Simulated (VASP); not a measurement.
# B2W (P6/mmm) in VASP: notebook

B2W is run at these levels: r2SCAN; tasks: single point.

Everything below comes from runs of VASP 6.6.1. Logs are shortened: lines on timing, memory, paths and dates and some standing lists are left out, and cuts for length are marked.

**1. The cell of the first run**

The structure is hexagonal, space group P6/mmm (No. 191). The conventional cell has a = 3.006 Å, b = 3.006 Å, c = 3.351 Å, α = 90.00°, β = 90.00°, γ = 120.00°. Within 2.3 Å of B (site symmetry -6m2) lie 3 B at 1.74 Å. W (site symmetry 6/mmm) has 12 B at 2.41 Å and 6 W at 3.01 Å within 3.2 Å.

**2. Single point, r2SCAN**

POSCAR

```
B2W
1.0
    3.0063560875      0.0000000000      0.0000000000
   -1.5031780438      2.6035807446      0.0000000000
    0.0000000000      0.0000000000      3.3513791079
B W
2 1
Direct
    0.3333333333      0.6666666667      0.5000000000
    0.6666666667      0.3333333333      0.5000000000
    0.0000000000      0.0000000000      0.0000000000
```

INCAR.step1

```
PREC = Accurate
ENCUT = 520
ISMEAR = 0
SIGMA = 0.1
LREAL = False
LASPH = True
NELM = 80
NBANDS = 17
GGA = PE
ALGO = Normal
EDIFF = 1E-4
LWAVE = True
LCHARG = False
```

INCAR.step2

```
PREC = Accurate
ENCUT = 520
EDIFF = 1E-7
ISMEAR = 0
SIGMA = 0.1
LREAL = False
LASPH = True
NELM = 80
ALGO = Normal
ISIF = 2
LWAVE = False
LCHARG = True
METAGGA = R2SCAN
LMIXTAU = True
LELF = True
LVHAR = True
NBANDS = 17
ISTART = 1
```

KPOINTS

```
Automatic mesh
0
Gamma
  18 18 12
```

Potentials or basis: VASP PAW PBE potentials, release 64 (B, W_sv).

The run is started by

```
> cat potpaw_PBE.64/B/POTCAR potpaw_PBE.64/W_sv/POTCAR > POTCAR
> cp INCAR.step1 INCAR
> mpirun -np 1 vasp_std > vasp.out
> cp INCAR.step2 INCAR
> mpirun -np 1 vasp_std > vasp.out
```

OUTCAR:

```text
PREC = Accurate
   ENCUT = 520
   EDIFF = 1E-7
   ISMEAR = 0
   LREAL = False
   LASPH = True
   NELM = 80
   ISIF = 2
   METAGGA = R2SCAN
   ISTART = 1

 ion  position               nearest neighbor table
   1  0.333  0.667  0.500-   2 1.74   2 1.74   2 1.74   3 2.41   3 2.41   3 2.41   3 2.41   3 2.41
                             3 2.41
   2  0.667  0.333  0.500-   1 1.74   1 1.74   1 1.74   3 2.41   3 2.41   3 2.41   3 2.41   3 2.41
                             3 2.41
   3  0.000  0.000  0.000-   1 2.41   2 2.41   1 2.41   2 2.41   2 2.41   2 2.41   1 2.41   1 2.41
                             2 2.41   2 2.41   1 2.41   1 2.41

  LATTYP: Found a hexagonal cell.
 ALAT       =     3.0063560875
 C/A-ratio  =     1.1147645224

  Lattice vectors:

 A1 = (   3.0063560875,   0.0000000000,   0.0000000000)
 A2 = (  -1.5031780438,   2.6035807446,   0.0000000000)
 A3 = (   0.0000000000,   0.0000000000,   3.3513791079)

Analysis of symmetry for initial positions (statically):
=====================================================================
 Subroutine PRICEL returns:
 Original cell was already a primitive cell.

 Routine SETGRP: Setting up the symmetry group for a
 hexagonal supercell.

 Subroutine GETGRP returns: Found 24 space group operations
 (whereof 24 operations were pure point group operations)
 out of a pool of 24 trial point group operations.

The static configuration has the point symmetry D_6h.

Analysis of symmetry for dynamics (positions and initial velocities):
=====================================================================
 Subroutine PRICEL returns:
 Original cell was already a primitive cell.

 Routine SETGRP: Setting up the symmetry group for a
 hexagonal supercell.

 Subroutine GETGRP returns: Found 24 space group operations
 (whereof 24 operations were pure point group operations)
 out of a pool of 24 trial point group operations.

The dynamic configuration has the point symmetry D_6h.

 Subroutine INISYM returns: Found 24 space group operations
 (whereof 24 operations are pure point group operations),
 and found     1 'primitive' translations

----------------------------------------------------------------------------------------

                                     Primitive cell

  volume of cell :      26.2322
[... 89 lines left out ...]
   ENCUT  =  520.0 eV  38.22 Ry    6.18 a.u.   5.59  5.59  6.23*2*pi/ulx,y,z
   NELM   =     80;   NELMIN=  2; NELMDL=  0     # of ELM steps
   EDIFF  = 0.1E-06   stopping-criterion for ELM
   LREAL  =      F    real-space projection
   EDIFFG = 0.1E-05   stopping-criterion for IOM
   NSW    =      0    number of steps for IOM
   IBRION =     -1    ionic relax: 0-MD 1-quasi-New 2-CG
   NFREE  =      0    steps in history (QN), initial steepest desc. (CG)
   ISIF   =      2    stress and relaxation
   ISYM   =      2    0-nonsym 1-usesym 2-fastsym
   POTIM  = 0.5000    time-step for ionic-motion
   TEBEG  =    0.0;   TEEND  =   0.0 temperature during run
   PSTRESS=    0.0 pullay stress
   NELECT =      20.0000    total number of electrons
   NUPDOWN=      -1.0000    fix difference up-down
   EMIN   =  10.00;   EMAX   =-10.00  energy-range for DOS
   EFERMI =   0.00;   METHOD = LEGACY
   ISMEAR =     0;   SIGMA  =   0.10  broadening in eV -4-tet -1-fermi 0-gaus
   EFERMI_NEDOS =   21; number of points for ismear=-14 and -15
   IALGO  =     38    algorithm
   IMIX   =      4    mixing-type and parameters
     AMIX     =   0.40;   BMIX     =  1.00
     AMIX_MAG =   1.60;   BMIX_MAG =  1.00
  volume/ion in A,a.u.               =       8.74        59.01
  Fermi-wavevector in a.u.,A,eV,Ry     =   1.495569  2.826216 30.432518  2.236727
  Thomas-Fermi vector in A             =   2.607697
   LORBIT       =      0    0 simple, 1 ext, 2 COOP (PROOUT), +10 PAW based schemes
   METAGGA = R2SCAN    functional components
   LHFCALC =     F    Hartree Fock is set to
   AEXX    =    0.0000 exact exchange contribution
   IVDW    =     0    specifies the selected vdW correction
   LEPSILON=     F    determine dielectric tensor
   LRPA    =     F    only Hartree local field effects (RPA)
 non-spin polarized calculation
 Gauss-broadening in eV      SIGMA  =   0.10
  energy-cutoff  :      520.00
  volume of cell :       26.23
 maximum number of plane-waves:       733
 NGX is ok and might be reduce to    24
   NGX = 11   NGY = 11   NGZ = 13

 number of electron      19.9999997 magnetization

 Free energy of the ion-electron system (eV)
  ---------------------------------------------------
  ext. energy  EPLUGINS =         0.00000000
  ---------------------------------------------------
  free energy    TOTEN  =       -66.14746372 eV

  energy without entropy =      -66.14052140  energy(sigma->0) =      -66.14399256

 E-fermi :  12.1729     XC(G=0): -14.7916

 val. band max:       12.1689688618   @ k =   0.3889   0.1111   0.2500
 cond. band min:      12.1770713795   @ k =   0.3333   0.1111   0.3333
 fundamental gap:      0.0081025177
 Fermi energy:        12.1729255223

 k-point     1 :       0.0000    0.0000    0.0000
  band No.  band energies     occupation
      1     -64.8796      2.00000
      2     -28.5935      2.00000
      3     -28.2058      2.00000
      4     -28.2058      2.00000
      5      -4.7005      2.00000
      6       6.2067      2.00000
[... 457 lines left out ...]
      4     -28.3947      2.00000
      5      -0.6162      2.00000
      6       1.3547      2.00000
[... 9 lines left out ...]
     16      20.9941      0.00000
     17      25.1264      0.00000

 [... further k-points ...]

------------------------ aborting loop because EDIFF is reached ----------------------------------------

  FORCE on cell =-STRESS in cart. coord.  units (eV):
  Direction    XX          YY          ZZ          XY          YZ          ZX
  --------------------------------------------------------------------------------------
  -------------------------------------------------------------------------------------
  Total        0.1812718      0.1812718      0.1438031     -0.0000000      0.0000000      0.0000000
  in kB       11.0714838     11.0714838      8.7830213     -0.0000000      0.0000000      0.0000000
  external PRESSURE =      10.3086630 kB  Pullay stress =       0.0000000 kB

 VOLUME and BASIS-vectors are now :
 -----------------------------------------------------------------------------
  energy-cutoff  :      520.00
  volume of cell :       26.23
      direct lattice vectors                 reciprocal lattice vectors
     3.006356087  0.000000000  0.000000000     0.332628595  0.192043209  0.000000000
    -1.503178044  2.603580745  0.000000000     0.000000000  0.384086417  0.000000000
     0.000000000  0.000000000  3.351379108     0.000000000  0.000000000  0.298384625

 POSITION                                       TOTAL-FORCE (eV/Angst)
 -----------------------------------------------------------------------------------
     -0.00000      1.73572      1.67569         0.000000     -0.000000      0.000000
      1.50318      0.86786      1.67569        -0.000000      0.000000      0.000000
      0.00000      0.00000      0.00000         0.000000      0.000000      0.000000
 -----------------------------------------------------------------------------------
    total drift:                               -0.000000      0.000000     -0.000000

  FREE ENERGIE OF THE ION-ELECTRON SYSTEM (eV)
  ---------------------------------------------------
  free  energy   TOTEN  =       -66.1474637179 eV

  energy  without entropy=      -66.1405214012  energy(sigma->0) =      -66.14399256
```

OUTCAR.step1:

```text
PREC = Accurate
   ENCUT = 520
   ISMEAR = 0
   LREAL = False
   LASPH = True
[... 709 lines left out ...]
     -0.00000      1.73572      1.67569        -0.000000     -0.000000     -0.000000
      1.50318      0.86786      1.67569         0.000000      0.000000      0.000000
      0.00000      0.00000      0.00000         0.000000      0.000000      0.000000
 -----------------------------------------------------------------------------------
    total drift:                               -0.000000      0.000000     -0.000000

  FREE ENERGIE OF THE ION-ELECTRON SYSTEM (eV)
  ---------------------------------------------------
  free  energy   TOTEN  =       -26.5897660680 eV

  energy  without entropy=      -26.5825600065  energy(sigma->0) =      -26.58616304
```

Run time: 4.1 min. Hardware: 1 thread of Intel Xeon 6975P-C, shared host; peak memory 0.24 GiB.

Results:

```
Free energy            : -66.1475 eV
Pressure               : 1.0 GPa
Band gap on the k mesh : zero (bands 10 and 11 overlap by 3.54 eV)
```

Levels at points of the mesh, in eV from the Fermi level:
```
           k point  band 7  band 8  band 9  band 10  band 11  band 12  band 13  band 14
(0.00, 0.00, 0.00)   -5.09   -5.09   -4.72     0.56     0.56     2.56     2.56     4.42
(0.50, 0.00, 0.00)   -6.80   -5.75   -5.07    -0.58     1.23     2.33     2.98     5.24
(0.00, 0.00, 0.50)   -2.35   -2.35   -2.24    -2.24    -2.24    -2.24    -0.89     4.95
(0.50, 0.00, 0.50)   -7.54   -7.22   -4.90     0.88     2.63     3.65     4.58     4.81
```

Caveat: the PAW data sets were made with another functional, which shifts forces and pressure a little; spin-orbit coupling is left out, which moves the levels of the heavy elements.

**3. Single point, r2SCAN**

POSCAR is that of step 2.

INCAR.step1

```
SYSTEM = B2W
PREC = Accurate
ENCUT = 520
ISMEAR = 0
SIGMA = 0.1
LREAL = .FALSE.
LASPH = .TRUE.
NELM = 80
NBANDS = 17
GGA = PE
ALGO = Normal
EDIFF = 1E-4
LWAVE = .TRUE.
LCHARG = .FALSE.
```

INCAR.step2

```
SYSTEM = B2W
PREC = Accurate
ENCUT = 520
EDIFF = 1E-7
ISMEAR = 0
SIGMA = 0.1
LREAL = .FALSE.
LASPH = .TRUE.
NELM = 80
ALGO = Normal
ISIF = 2
LWAVE = .FALSE.
LCHARG = .TRUE.
METAGGA = R2SCAN
LMIXTAU = .TRUE.
LELF = .TRUE.
LVHAR = .TRUE.
NBANDS = 17
ISTART = 1
```

KPOINTS

```
Automatic mesh
0
G
  18 18 12
  0 0 0
```

Potentials or basis: VASP PAW PBE potentials, release 64 (B, W_sv).

The run is started by

```
> cat potpaw_PBE.64/B/POTCAR potpaw_PBE.64/W_sv/POTCAR > POTCAR
> cp INCAR.step1 INCAR
> mpirun -np 1 vasp_std > vasp.out
> cp INCAR.step2 INCAR
> mpirun -np 1 vasp_std > vasp.out
```

Wall time 3.9 min (1 thread of Intel Xeon 6975P-C, shared host); peak memory 0.24 GiB.

It converged, with:

```
Free energy            : -66.1475 eV
Pressure               : 1.0 GPa
Band gap on the k mesh : zero (bands 10 and 11 overlap by 3.54 eV)
```

Stress tensor (GPa, compression positive):
```
1.11 0.00 0.00
0.00 1.11 0.00
0.00 0.00 0.88
```

Levels at points of the mesh, in eV from the Fermi level:
| k point | band 6 | band 7 | band 8 | band 9 | band 10 | band 11 | band 12 | band 13 | band 14 | band 15 |
| --- | --- | --- | --- | --- | --- | --- | --- | --- | --- | --- |
| (0.00, 0.00, 0.00) | -5.97 | -5.09 | -5.09 | -4.72 | 0.56 | 0.56 | 2.56 | 2.56 | 4.42 | 4.42 |
| (0.50, 0.00, 0.00) | -11.48 | -6.80 | -5.75 | -5.07 | -0.58 | 1.23 | 2.33 | 2.98 | 5.24 | 6.66 |
| (0.00, 0.00, 0.50) | -11.34 | -2.35 | -2.35 | -2.24 | -2.24 | -2.24 | -2.24 | -0.89 | 4.95 | 8.60 |
| (0.50, 0.00, 0.50) | -9.81 | -7.54 | -7.22 | -4.90 | 0.88 | 2.63 | 3.65 | 4.58 | 4.81 | 5.54 |

Caveat: the PAW data sets were made with another functional, which shifts forces and pressure a little; spin-orbit coupling is left out, which moves the levels of the heavy elements.

(Continued in part 2 of 2.)
